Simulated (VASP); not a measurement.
# TlF (Fmmm) in VASP: further runs, part 2 of 2

VASP 6.6.1.

**4. Single point, PBEsol (strain +0.0400 x Voigt [1, 1, 0, 0, 0, 0], atoms carried along)**

Input file INCAR:

```
ALGO     = Normal         # electronic algorithm
EDIFF    = 1E-6           # SCF threshold, eV
ENCUT    = 520            # plane-wave cutoff, eV
GGA      = PS             # functional
ISIF     = 2              # what is computed and relaxed
ISMEAR   = 0              # smearing method
LASPH    = True           # aspherical terms in the spheres
LCHARG   = False          # write CHGCAR
LREAL    = False          # projectors in reciprocal space
LWAVE    = False          # write WAVECAR
NBANDS   = 17             # bands
NELM     = 80             # most SCF steps
PREC     = Accurate       # precision mode
SIGMA    = 0.05           # smearing width, eV
```

Input file KPOINTS:

```
k-points
0
Gamma
  8 8 8
```

Input file POSCAR:

```
TlF
1.0
    0.0000000000      2.8574000000      3.0400000000
    2.6936000000      0.0000000000      3.0400000000
    2.6936000000      2.8574000000      0.0000000000
Tl F
1 1
Direct
    0.0000000000      0.0000000000      0.0000000000
    0.5000000000      0.5000000000      0.5000000000
```

Potentials or basis: VASP PAW PBE potentials, release 64 (Tl_d, F).

Run with:

```sh
$ cat potpaw_PBE.64/Tl_d/POTCAR potpaw_PBE.64/F/POTCAR > POTCAR
$ mpirun -np 1 vasp_std > vasp.out
```

OUTCAR:

```text
EDIFF = 1E-6
   ENCUT = 520
   GGA = PS
   ISIF = 2
   ISMEAR = 0
   LASPH = True
   LREAL = False
   NELM = 80
   PREC = Accurate

 ion  position               nearest neighbor table
   1  0.000  0.000  0.000-   2 2.69   2 2.69   2 2.86   2 2.86
   2  0.500  0.500  0.500-   1 2.69   1 2.69   1 2.86   1 2.86

  LATTYP: Found a face centered orthorhombic cell.
 ALAT       =     5.3872000000
 B/A-ratio  =     1.0608108108
 C/A-ratio  =     1.1286011286

  Lattice vectors:

 A1 = (   0.0000000000,   2.8574000000,   3.0400000000)
 A2 = (   2.6936000000,   0.0000000000,   3.0400000000)
 A3 = (   2.6936000000,   2.8574000000,   0.0000000000)

Analysis of symmetry for initial positions (statically):
=====================================================================
 Subroutine PRICEL returns:
 Original cell was already a primitive cell.

 Routine SETGRP: Setting up the symmetry group for a
 face centered orthorhombic supercell.

 Subroutine GETGRP returns: Found  8 space group operations
 (whereof  8 operations were pure point group operations)
 out of a pool of  8 trial point group operations.

The static configuration has the point symmetry D_2h.
[... 161 lines left out ...]

 E-fermi :   1.7918     XC(G=0):  -9.1001

 val. band max:        1.5112926910   @ k =   0.5000   0.0000   0.0000
 cond. band min:       3.6322562271   @ k =   0.5000   0.0000   0.0000
 fundamental gap:      2.1209635361
 Fermi energy:         1.7918060894

 k-point     1 :       0.0000    0.0000    0.0000
  band No.  band energies     occupation
      1     -19.0431      2.00000
      2      -7.8569      2.00000
      3      -7.8432      2.00000
      4      -7.8384      2.00000
      5      -7.8122      2.00000
      6      -7.6806      2.00000
[... 457 lines left out ...]
      4      -7.8127      2.00000
      5      -7.7415      2.00000
      6      -7.7069      2.00000
[... 9 lines left out ...]
     16      16.6817      0.00000
     17      17.1987      0.00000

 [... further k-points ...]

------------------------ aborting loop because EDIFF is reached ----------------------------------------

  FORCE on cell =-STRESS in cart. coord.  units (eV):
  Direction    XX          YY          ZZ          XY          YZ          ZX
  --------------------------------------------------------------------------------------
  -------------------------------------------------------------------------------------
  Total       -0.3465231     -0.8552147     -1.0322501      0.0000000      0.0000000      0.0000000
  in kB      -11.8641061    -29.2804694    -35.3417290      0.0000000      0.0000000      0.0000000
  external PRESSURE =     -25.4954349 kB  Pullay stress =       0.0000000 kB

 VOLUME and BASIS-vectors are now :
 -----------------------------------------------------------------------------
  energy-cutoff  :      520.00
  volume of cell :       46.80
      direct lattice vectors                 reciprocal lattice vectors
     0.000000000  2.857400000  3.040000000    -0.185625186  0.174984251  0.164473684
     2.693600000  0.000000000  3.040000000     0.185625186 -0.174984251  0.164473684
     2.693600000  2.857400000  0.000000000     0.185625186  0.174984251 -0.164473684

 POSITION                                       TOTAL-FORCE (eV/Angst)
 -----------------------------------------------------------------------------------
      0.00000      0.00000      0.00000         0.000000     -0.000000      0.000000
      2.69360      2.85740      3.04000         0.000000      0.000000      0.000000
 -----------------------------------------------------------------------------------
    total drift:                                0.000000     -0.000000      0.000000

  FREE ENERGIE OF THE ION-ELECTRON SYSTEM (eV)
  ---------------------------------------------------
  free  energy   TOTEN  =        -7.7617237157 eV

  energy  without entropy=       -7.7617237157  energy(sigma->0) =       -7.76172372
```

stdout:

```text
POSCAR found type information on POSCAR TlF
 POSCAR found :  2 types and       2 ions
 scaLAPACK will be used
 -----------------------------------------------------------------------------
|                                                                             |
|                                                                             |
|     You enforced a specific xc type in the INCAR file but a different       |
|     I HOPE YOU KNOW WHAT YOU ARE DOING!                                     |
|                                                                             |
 -----------------------------------------------------------------------------

 LDA part: xc-table for (Slater+PW92), standard interpolation
 POSCAR, INCAR and KPOINTS ok, starting setup
 FFT: planning ... GRIDC
 FFT: planning ... GRID_SOFT
 FFT: planning ... GRID
 WAVECAR not read
 entering main loop
```

Wall time 80 s (1 thread of Intel Xeon Platinum 8375C at 2.90GHz (Ice Lake), shared host); peak memory 0.22 GiB.

Results:

| Quantity | Value |
| --- | --- |
| Free energy | -7.7617 eV |
| Pressure | -2.5 GPa |
| Band gap on the k mesh | 2.12 eV, direct |

Stress tensor (GPa, compression positive):
```
-1.19  0.00  0.00
 0.00 -2.93  0.00
 0.00  0.00 -3.53
```

Levels at points of the mesh, in eV from the valence-band top:
```tsv
k point	band 6	band 7	band 8	band 9	band 10	band 11	band 12	band 13	band 14	band 15
(0.00, 0.00, 0.00)	-9.19	-4.71	-2.38	-2.19	-2.08	8.61	9.31	10.04	12.15	12.70
(0.50, 0.00, 0.00)	-9.20	-4.79	-2.02	-1.96	0.00	2.12	6.63	7.75	10.80	14.35
(0.50, 0.50, 0.00)	-9.15	-3.09	-2.77	-2.63	-2.39	3.40	7.21	7.55	9.26	13.00
(0.50, 0.00, 0.50)	-9.14	-3.19	-2.77	-2.53	-2.29	3.91	6.56	7.16	8.83	12.62
(0.00, 0.50, 0.50)	-9.15	-3.28	-2.64	-2.41	-2.36	4.47	6.19	6.45	8.33	12.52
```

Caveat: the PAW data sets were made with another functional, which shifts forces and pressure a little; spin-orbit coupling is left out, which as a rule narrows the gap of such compounds by several tenths of an eV.

**5. Overview**

| cell | gap on the mesh (eV) | pressure (GPa) |
| --- | --- | --- |
| strain +0.0100 x Voigt [1, 1, 0, 0, 0, 0], atoms carried along | 1.89 | -0.4 |
| strain -0.0400 x Voigt [1, 1, 0, 0, 0, 0], atoms carried along | 1.42 | 5.7 |
| strain +0.0400 x Voigt [1, 1, 0, 0, 0, 0], atoms carried along | 2.12 | -2.5 |

Alike in all rows: task single point; level PBEsol; potentials or basis VASP PAW PBE potentials, release 64 (Tl_d, F); no spin polarisation; k mesh 8 × 8 × 8; cutoff (eV) 520; smearing gaussian 0.05 eV.

Caveats: the PAW data sets were made with another functional, which shifts forces and pressure a little; spin-orbit coupling is left out, which as a rule narrows the gap of such compounds by several tenths of an eV.

Absolute energies hang on the potentials; compare differences alone.
